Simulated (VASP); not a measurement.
# CeTe (Fm-3m) in VASP: single point with r2SCAN

Aim: the single point of CeTe with r2SCAN.

Everything below comes from runs of VASP 6.6.1. Logs are shortened: lines on timing, memory, paths and dates and some standing lists are left out, and cuts for length are marked.

## Step 1: The cell of the first run

It takes space group Fm-3m (No. 225, cubic). The conventional cell has a = 6.426 Å, b = 6.426 Å, c = 6.426 Å, α = 90.00°, β = 90.00°, γ = 90.00°. Ce (site symmetry m-3m) has 6 Te at 3.21 Å within 4.2 Å. Te (site symmetry m-3m) has 6 Ce at 3.21 Å within 4.2 Å.

## Step 2: Single point, r2SCAN, collinear spin, ferromagnetic start

The input, POSCAR:

```
CeTe
1.0
    0.0000000000      3.2131165801      3.2131165801
    3.2131165801      0.0000000000      3.2131165801
    3.2131165801      3.2131165801      0.0000000000
Ce Te
1 1
Direct
    0.0000000000      0.0000000000      0.0000000000
    0.5000000000      0.5000000000      0.5000000000
```

The input, INCAR.step1:

```
  PREC = Accurate
  ENCUT = 520
  ISMEAR = -5
  SIGMA = 0.08
  LREAL = False
  LASPH = True
  NELM = 150
  ISPIN = 2
  MAGMOM = 1 0
  LMAXMIX = 6
  NBANDS = 20
  GGA = PE
  ALGO = Normal
  EDIFF = 1E-4
  LWAVE = True
  LCHARG = False
```

The input, INCAR.step2:

```
  PREC = Accurate
  ENCUT = 520
  EDIFF = 1E-7
  ISMEAR = -1
  SIGMA = 0.08
  LREAL = False
  LASPH = True
  NELM = 150
  ALGO = Normal
  ISIF = 2
  LWAVE = False
  LCHARG = False
  ISPIN = 2
  MAGMOM = 1 0
  LORBIT = 10
  LMAXMIX = 6
  METAGGA = R2SCAN
  LMIXTAU = True
  NBANDS = 20
  ISTART = 1
```

The input, KPOINTS:

```
Automatic mesh
0
Gamma
  11 11 11
```

Potentials or basis: VASP PAW PBE potentials, release 64 (Ce, Te).

The run is started by

```
$ cat potpaw_PBE.64/Ce/POTCAR potpaw_PBE.64/Te/POTCAR > POTCAR
$ cp INCAR.step1 INCAR
$ mpirun -np 1 vasp_std > vasp.out
$ cp INCAR.step2 INCAR
$ mpirun -np 1 vasp_std > vasp.out
```

OUTCAR:

```text
PREC = Accurate
   ENCUT = 520
   EDIFF = 1E-7
   ISMEAR = -1
   LREAL = False
   LASPH = True
   NELM = 150
   ISIF = 2
   ISPIN = 2
   LORBIT = 10
   METAGGA = R2SCAN
   ISTART = 1

 ion  position               nearest neighbor table
   1  0.000  0.000  0.000-   2 3.21   2 3.21   2 3.21   2 3.21   2 3.21   2 3.21
   2  0.500  0.500  0.500-   1 3.21   1 3.21   1 3.21   1 3.21   1 3.21   1 3.21

  LATTYP: Found a face centered cubic cell.
 ALAT       =     6.4262331602

  Lattice vectors:

 A1 = (   0.0000000000,   3.2131165801,   3.2131165801)
 A2 = (   3.2131165801,   0.0000000000,   3.2131165801)
 A3 = (   3.2131165801,   3.2131165801,   0.0000000000)

Analysis of symmetry for initial positions (statically):
=====================================================================
 Subroutine PRICEL returns:
 Original cell was already a primitive cell.

 Routine SETGRP: Setting up the symmetry group for a
 face centered cubic supercell.

 Subroutine GETGRP returns: Found 48 space group operations
 (whereof 48 operations were pure point group operations)
 out of a pool of 48 trial point group operations.

The static configuration has the point symmetry O_h .

Analysis of symmetry for dynamics (positions and initial velocities):
=====================================================================
 Subroutine PRICEL returns:
 Original cell was already a primitive cell.

 Routine SETGRP: Setting up the symmetry group for a
 face centered cubic supercell.

 Subroutine GETGRP returns: Found 48 space group operations
 (whereof 48 operations were pure point group operations)
 out of a pool of 48 trial point group operations.

The dynamic configuration has the point symmetry O_h .

Analysis of structural, dynamic, and magnetic symmetry:
=====================================================================
 Subroutine PRICEL returns:
 Original cell was already a primitive cell.

 Routine SETGRP: Setting up the symmetry group for a
 face centered cubic supercell.

 Subroutine GETGRP returns: Found 48 space group operations
 (whereof 48 operations were pure point group operations)
 out of a pool of 48 trial point group operations.

The overall configuration has the point symmetry O_h .

 Subroutine INISYM returns: Found 48 space group operations
 (whereof 48 operations are pure point group operations),
 and found     1 'primitive' translations

----------------------------------------------------------------------------------------

                                     Primitive cell

  volume of cell :      66.3452

  direct lattice vectors                    reciprocal lattice vectors
     0.000000000  3.213116580  3.213116580    -0.155612156  0.155612156  0.155612156
     3.213116580  0.000000000  3.213116580     0.155612156 -0.155612156  0.155612156
     3.213116580  3.213116580  0.000000000     0.155612156  0.155612156 -0.155612156

  length of vectors
     4.544033045  4.544033045  4.544033045     0.269528161  0.269528161  0.269528161

  position of ions in fractional coordinates (direct lattice)
     0.000000000  0.000000000  0.000000000
     0.500000000  0.500000000  0.500000000

  ion indices of the primitive-cell ions
   primitive index   ion index
                 1           1
                 2           2

----------------------------------------------------------------------------------------

 KPOINTS: Automatic mesh

Automatic generation of k-mesh.
 Grid dimensions read from file:
 generate k-points for:   11   11   11

 Generating k-lattice:

  Cartesian coordinates                     Fractional coordinates (reciprocal lattice)
    -0.014146560  0.014146560  0.014146560     0.090909091  0.000000000  0.000000000
     0.014146560 -0.014146560  0.014146560     0.000000000  0.090909091  0.000000000
     0.014146560  0.014146560 -0.014146560     0.000000000  0.000000000  0.090909091

  Length of vectors
     0.024502560  0.024502560  0.024502560

  Shift w.r.t. Gamma in fractional coordinates (k-lattice)
     0.000000000  0.000000000  0.000000000

 Subroutine IBZKPT returns following result:
 ===========================================

 Found     56 irreducible k-points:

 Following reciprocal coordinates:
            Coordinates               Weight
  0.000000  0.000000  0.000000      1.000000
  0.090909  0.000000  0.000000      8.000000
  0.181818  0.000000  0.000000      8.000000
  0.272727  0.000000  0.000000      8.000000
  0.363636  0.000000  0.000000      8.000000
  0.454545  0.000000  0.000000      8.000000
[... 16 lines left out ...]
 -0.272727  0.181818  0.000000     24.000000
 -0.181818  0.181818  0.000000     12.000000
 [... further k-points ...]
   k-points           NKPTS =     56   k-points in BZ     NKDIM =     56   number of bands    NBANDS=     20
   number of dos      NEDOS =    301   number of ions     NIONS =      2
   total plane-waves  NPLWV =  46656
   dimension x,y,z NGX =    36 NGY =   36 NGZ =   36
   dimension x,y,z NGXF=    72 NGYF=   72 NGZF=   72
   ions per type =               1   1
   NGX,Y,Z   is equivalent  to a cutoff of  13.17, 13.17, 13.17 a.u.
   NGXF,Y,Z  is equivalent  to a cutoff of  26.34, 26.34, 26.34 a.u.
 SYSTEM =  unknown system
   PREC   = accura    normal or accurate (medium, high low for compatibility)
   ISTART =      1    job   : 0-new  1-cont  2-samecut
   ICHARG =      0    charge: 1-file 2-atom 10-const
   ISPIN  =      2    spin polarized calculation?
   LNONCOLLINEAR =      F non collinear calculations
   LSORBIT =      F    spin-orbit coupling
   LASPH  =      T    aspherical Exc in radial PAW
   ENCUT  =  520.0 eV  38.22 Ry    6.18 a.u.   8.45  8.45  8.45*2*pi/ulx,y,z
   NELM   =    150;   NELMIN=  2; NELMDL=  0     # of ELM steps
   EDIFF  = 0.1E-06   stopping-criterion for ELM
   LREAL  =      F    real-space projection
   EDIFFG = 0.1E-05   stopping-criterion for IOM
   NSW    =      0    number of steps for IOM
   IBRION =     -1    ionic relax: 0-MD 1-quasi-New 2-CG
   NFREE  =      0    steps in history (QN), initial steepest desc. (CG)
   ISIF   =      2    stress and relaxation
   ISYM   =      2    0-nonsym 1-usesym 2-fastsym
   POTIM  = 0.5000    time-step for ionic-motion
   TEBEG  =    0.0;   TEEND  =   0.0 temperature during run
   PSTRESS=    0.0 pullay stress
   NELECT =      18.0000    total number of electrons
   NUPDOWN=      -1.0000    fix difference up-down
   EMIN   =  10.00;   EMAX   =-10.00  energy-range for DOS
   EFERMI =   0.00;   METHOD = LEGACY
   ISMEAR =    -1;   SIGMA  =   0.08  broadening in eV -4-tet -1-fermi 0-gaus
   EFERMI_NEDOS =   21; number of points for ismear=-14 and -15
   IALGO  =     38    algorithm
   IMIX   =      4    mixing-type and parameters
     AMIX     =   0.40;   BMIX     =  1.00
     AMIX_MAG =   1.60;   BMIX_MAG =  1.00
  volume/ion in A,a.u.               =      33.17       223.86
  Fermi-wavevector in a.u.,A,eV,Ry     =   1.059813  2.002756 15.282109  1.123203
  Thomas-Fermi vector in A             =   2.195172
   LORBIT       =     10    0 simple, 1 ext, 2 COOP (PROOUT), +10 PAW based schemes
   METAGGA = R2SCAN    functional components
   LHFCALC =     F    Hartree Fock is set to
   AEXX    =    0.0000 exact exchange contribution
   IVDW    =     0    specifies the selected vdW correction
   LEPSILON=     F    determine dielectric tensor
   LRPA    =     F    only Hartree local field effects (RPA)
 spin polarized calculation
  energy-cutoff  :      520.00
  volume of cell :       66.35
 maximum number of plane-waves:      1810
 NGX is ok and might be reduce to    36
   NGX = 17   NGY = 17   NGZ = 17

 number of electron      18.0000002 magnetization       1.3226569

 Free energy of the ion-electron system (eV)
  ---------------------------------------------------
  ext. energy  EPLUGINS =         0.00000000
  ---------------------------------------------------
  free energy    TOTEN  =       -59.70897976 eV

  energy without entropy =      -59.66072723  energy(sigma->0) =      -59.68485350

 E-fermi :   7.7462     XC(G=0): -10.0881

 val. band max:        7.7454328424   @ k =   0.0909   0.0000   0.0000
 cond. band min:       7.7513741216   @ k =  -0.3636   0.3636   0.0000
 fundamental gap:      0.0059412792
 Fermi energy:         7.7461694019

 spin component 1

 k-point     1 :       0.0000    0.0000    0.0000
  band No.  band energies     occupation
      1     -28.7545      1.00000
      2     -11.1574      1.00000
      3     -11.1564      1.00000
      4     -11.1564      1.00000
      5      -5.2907      1.00000
      6       4.9973      1.00000
[... 12 lines left out ...]
     19       9.1005      0.00000
     20       9.1005      0.00000

 k-point     2 :       0.0909    0.0000    0.0000
  band No.  band energies     occupation
      1     -28.7530      1.00000
      2     -11.1907      1.00000
      3     -11.1580      1.00000
      4     -11.1574      1.00000
      5      -5.2101      1.00000
      6       4.6405      1.00000
[... 12 lines left out ...]
     19       9.1947      0.00000
     20       9.1950      0.00000
[... 465 lines left out ...]
      3     -11.2384      1.00000
      4     -11.1625      1.00000
      5      -4.4903      1.00000
      6       2.5906      1.00000
[... 12 lines left out ...]
     19      10.3276      0.00000
     20      11.9050      0.00000

 k-point    24 :      -0.1818    0.1818    0.0000
  band No.  band energies     occupation
      1     -28.7421      1.00000
      2     -11.3727      1.00000
      3     -11.2182      1.00000
      4     -11.1544      1.00000
      5      -4.6708      1.00000
      6       2.9473      1.00000
[... 12 lines left out ...]
     19       9.7610      0.00000
     20      12.1678      0.00000

 [... further k-points ...]

 spin component 2

 k-point     1 :       0.0000    0.0000    0.0000
  band No.  band energies     occupation
      1     -28.1486      1.00000
      2     -10.6804      1.00000
      3     -10.6804      1.00000
      4     -10.6803      1.00000
      5      -5.2723      1.00000
      6       5.1090      1.00000
[... 12 lines left out ...]
     19       9.7312      0.00000
     20       9.7870      0.00000

 k-point     2 :       0.0909    0.0000    0.0000
  band No.  band energies     occupation
      1     -28.1471      1.00000
      2     -10.7181      1.00000
      3     -10.6812      1.00000
      4     -10.6811      1.00000
      5      -5.1889      1.00000
      6       4.7516      1.00000
[... 12 lines left out ...]
     19       9.8566      0.00000
     20       9.8764      0.00000
[... 465 lines left out ...]
      3     -10.7655      1.00000
      4     -10.6845      1.00000
      5      -4.4593      1.00000
      6       2.6883      1.00000
[... 12 lines left out ...]
     19      10.6937      0.00000
     20      12.1728      0.00000

 k-point    24 :      -0.1818    0.1818    0.0000
  band No.  band energies     occupation
      1     -28.1355      1.00000
      2     -10.9193      1.00000
      3     -10.7444      1.00000
      4     -10.6763      1.00000
      5      -4.6390      1.00000
      6       3.0384      1.00000
[... 12 lines left out ...]
     19      10.3084      0.00000
     20      12.4122      0.00000

 [... further k-points ...]

------------------------ aborting loop because EDIFF is reached ----------------------------------------

  FORCE on cell =-STRESS in cart. coord.  units (eV):
  Direction    XX          YY          ZZ          XY          YZ          ZX
  --------------------------------------------------------------------------------------
  -------------------------------------------------------------------------------------
  Total        0.2287731      0.2287731      0.2287731      0.0000000      0.0000000      0.0000000
  in kB        5.5246657      5.5246657      5.5246657      0.0000000      0.0000000      0.0000000
  external PRESSURE =       5.5246657 kB  Pullay stress =       0.0000000 kB

 VOLUME and BASIS-vectors are now :
 -----------------------------------------------------------------------------
  energy-cutoff  :      520.00
  volume of cell :       66.35
      direct lattice vectors                 reciprocal lattice vectors
     0.000000000  3.213116580  3.213116580    -0.155612156  0.155612156  0.155612156
     3.213116580  0.000000000  3.213116580     0.155612156 -0.155612156  0.155612156
     3.213116580  3.213116580  0.000000000     0.155612156  0.155612156 -0.155612156

 POSITION                                       TOTAL-FORCE (eV/Angst)
 -----------------------------------------------------------------------------------
      0.00000      0.00000      0.00000         0.000000      0.000000     -0.000000
      3.21312      3.21312      3.21312        -0.000000     -0.000000      0.000000
 -----------------------------------------------------------------------------------
    total drift:                                0.000000      0.000000      0.000000

  FREE ENERGIE OF THE ION-ELECTRON SYSTEM (eV)
  ---------------------------------------------------
  free  energy   TOTEN  =       -59.7089797644 eV

  energy  without entropy=      -59.6607272281  energy(sigma->0) =      -59.68485350

 total charge

# of ion       s       p       d       f       tot
--------------------------------------------------
    1        2.103   5.717   0.677   1.218   9.716
    2        1.345   2.184   0.035   0.000   3.565
--------------------------------------------------
tot          3.448   7.902   0.713   1.218  13.280

 magnetization (x)

# of ion       s       p       d       f       tot
--------------------------------------------------
    1        0.000  -0.017   0.078   1.103   1.164
    2       -0.003  -0.019   0.006   0.000  -0.016
--------------------------------------------------
tot         -0.002  -0.036   0.084   1.103   1.148
```

Run time: 7.9 min. Hardware: 1 thread of Intel Xeon 6975P-C (Granite Rapids), shared host; peak memory 0.35 GiB.

What came out:

- Free energy: -59.7090 eV
- Pressure: 0.6 GPa
- Net moment: 1.32 μB per cell
- Site moments: Ce +1.16; Te -0.02 μB
- Valence electrons inside the program's atomic spheres: Ce 9.72; Te 3.56

Levels at points of the mesh, in eV from the Fermi level:
Spin up:
```
           k point  band 6  band 7  band 8  band 9  band 10  band 11  band 12  band 13  band 14  band 15
(0.00, 0.00, 0.00)   -2.75   -2.75   -2.75   -0.75    -0.09    -0.09    -0.09     0.66     0.66     1.01
```
Spin down:
```tsv
k point	band 5	band 6	band 7	band 8	band 9	band 10	band 11	band 12
(0.00, 0.00, 0.00)	-13.02	-2.64	-2.64	-2.64	0.26	0.26	0.26	0.73
```

Caveat: the magnetic or orbital state may not be the lowest; the PAW data sets were made with another functional, which shifts forces and pressure a little; spin-orbit coupling is left out, which moves the levels of the heavy elements; semilocal functionals describe open f shells poorly, which spoils levels, moments and volumes. The state reached can hang on the start; a lower one may exist.
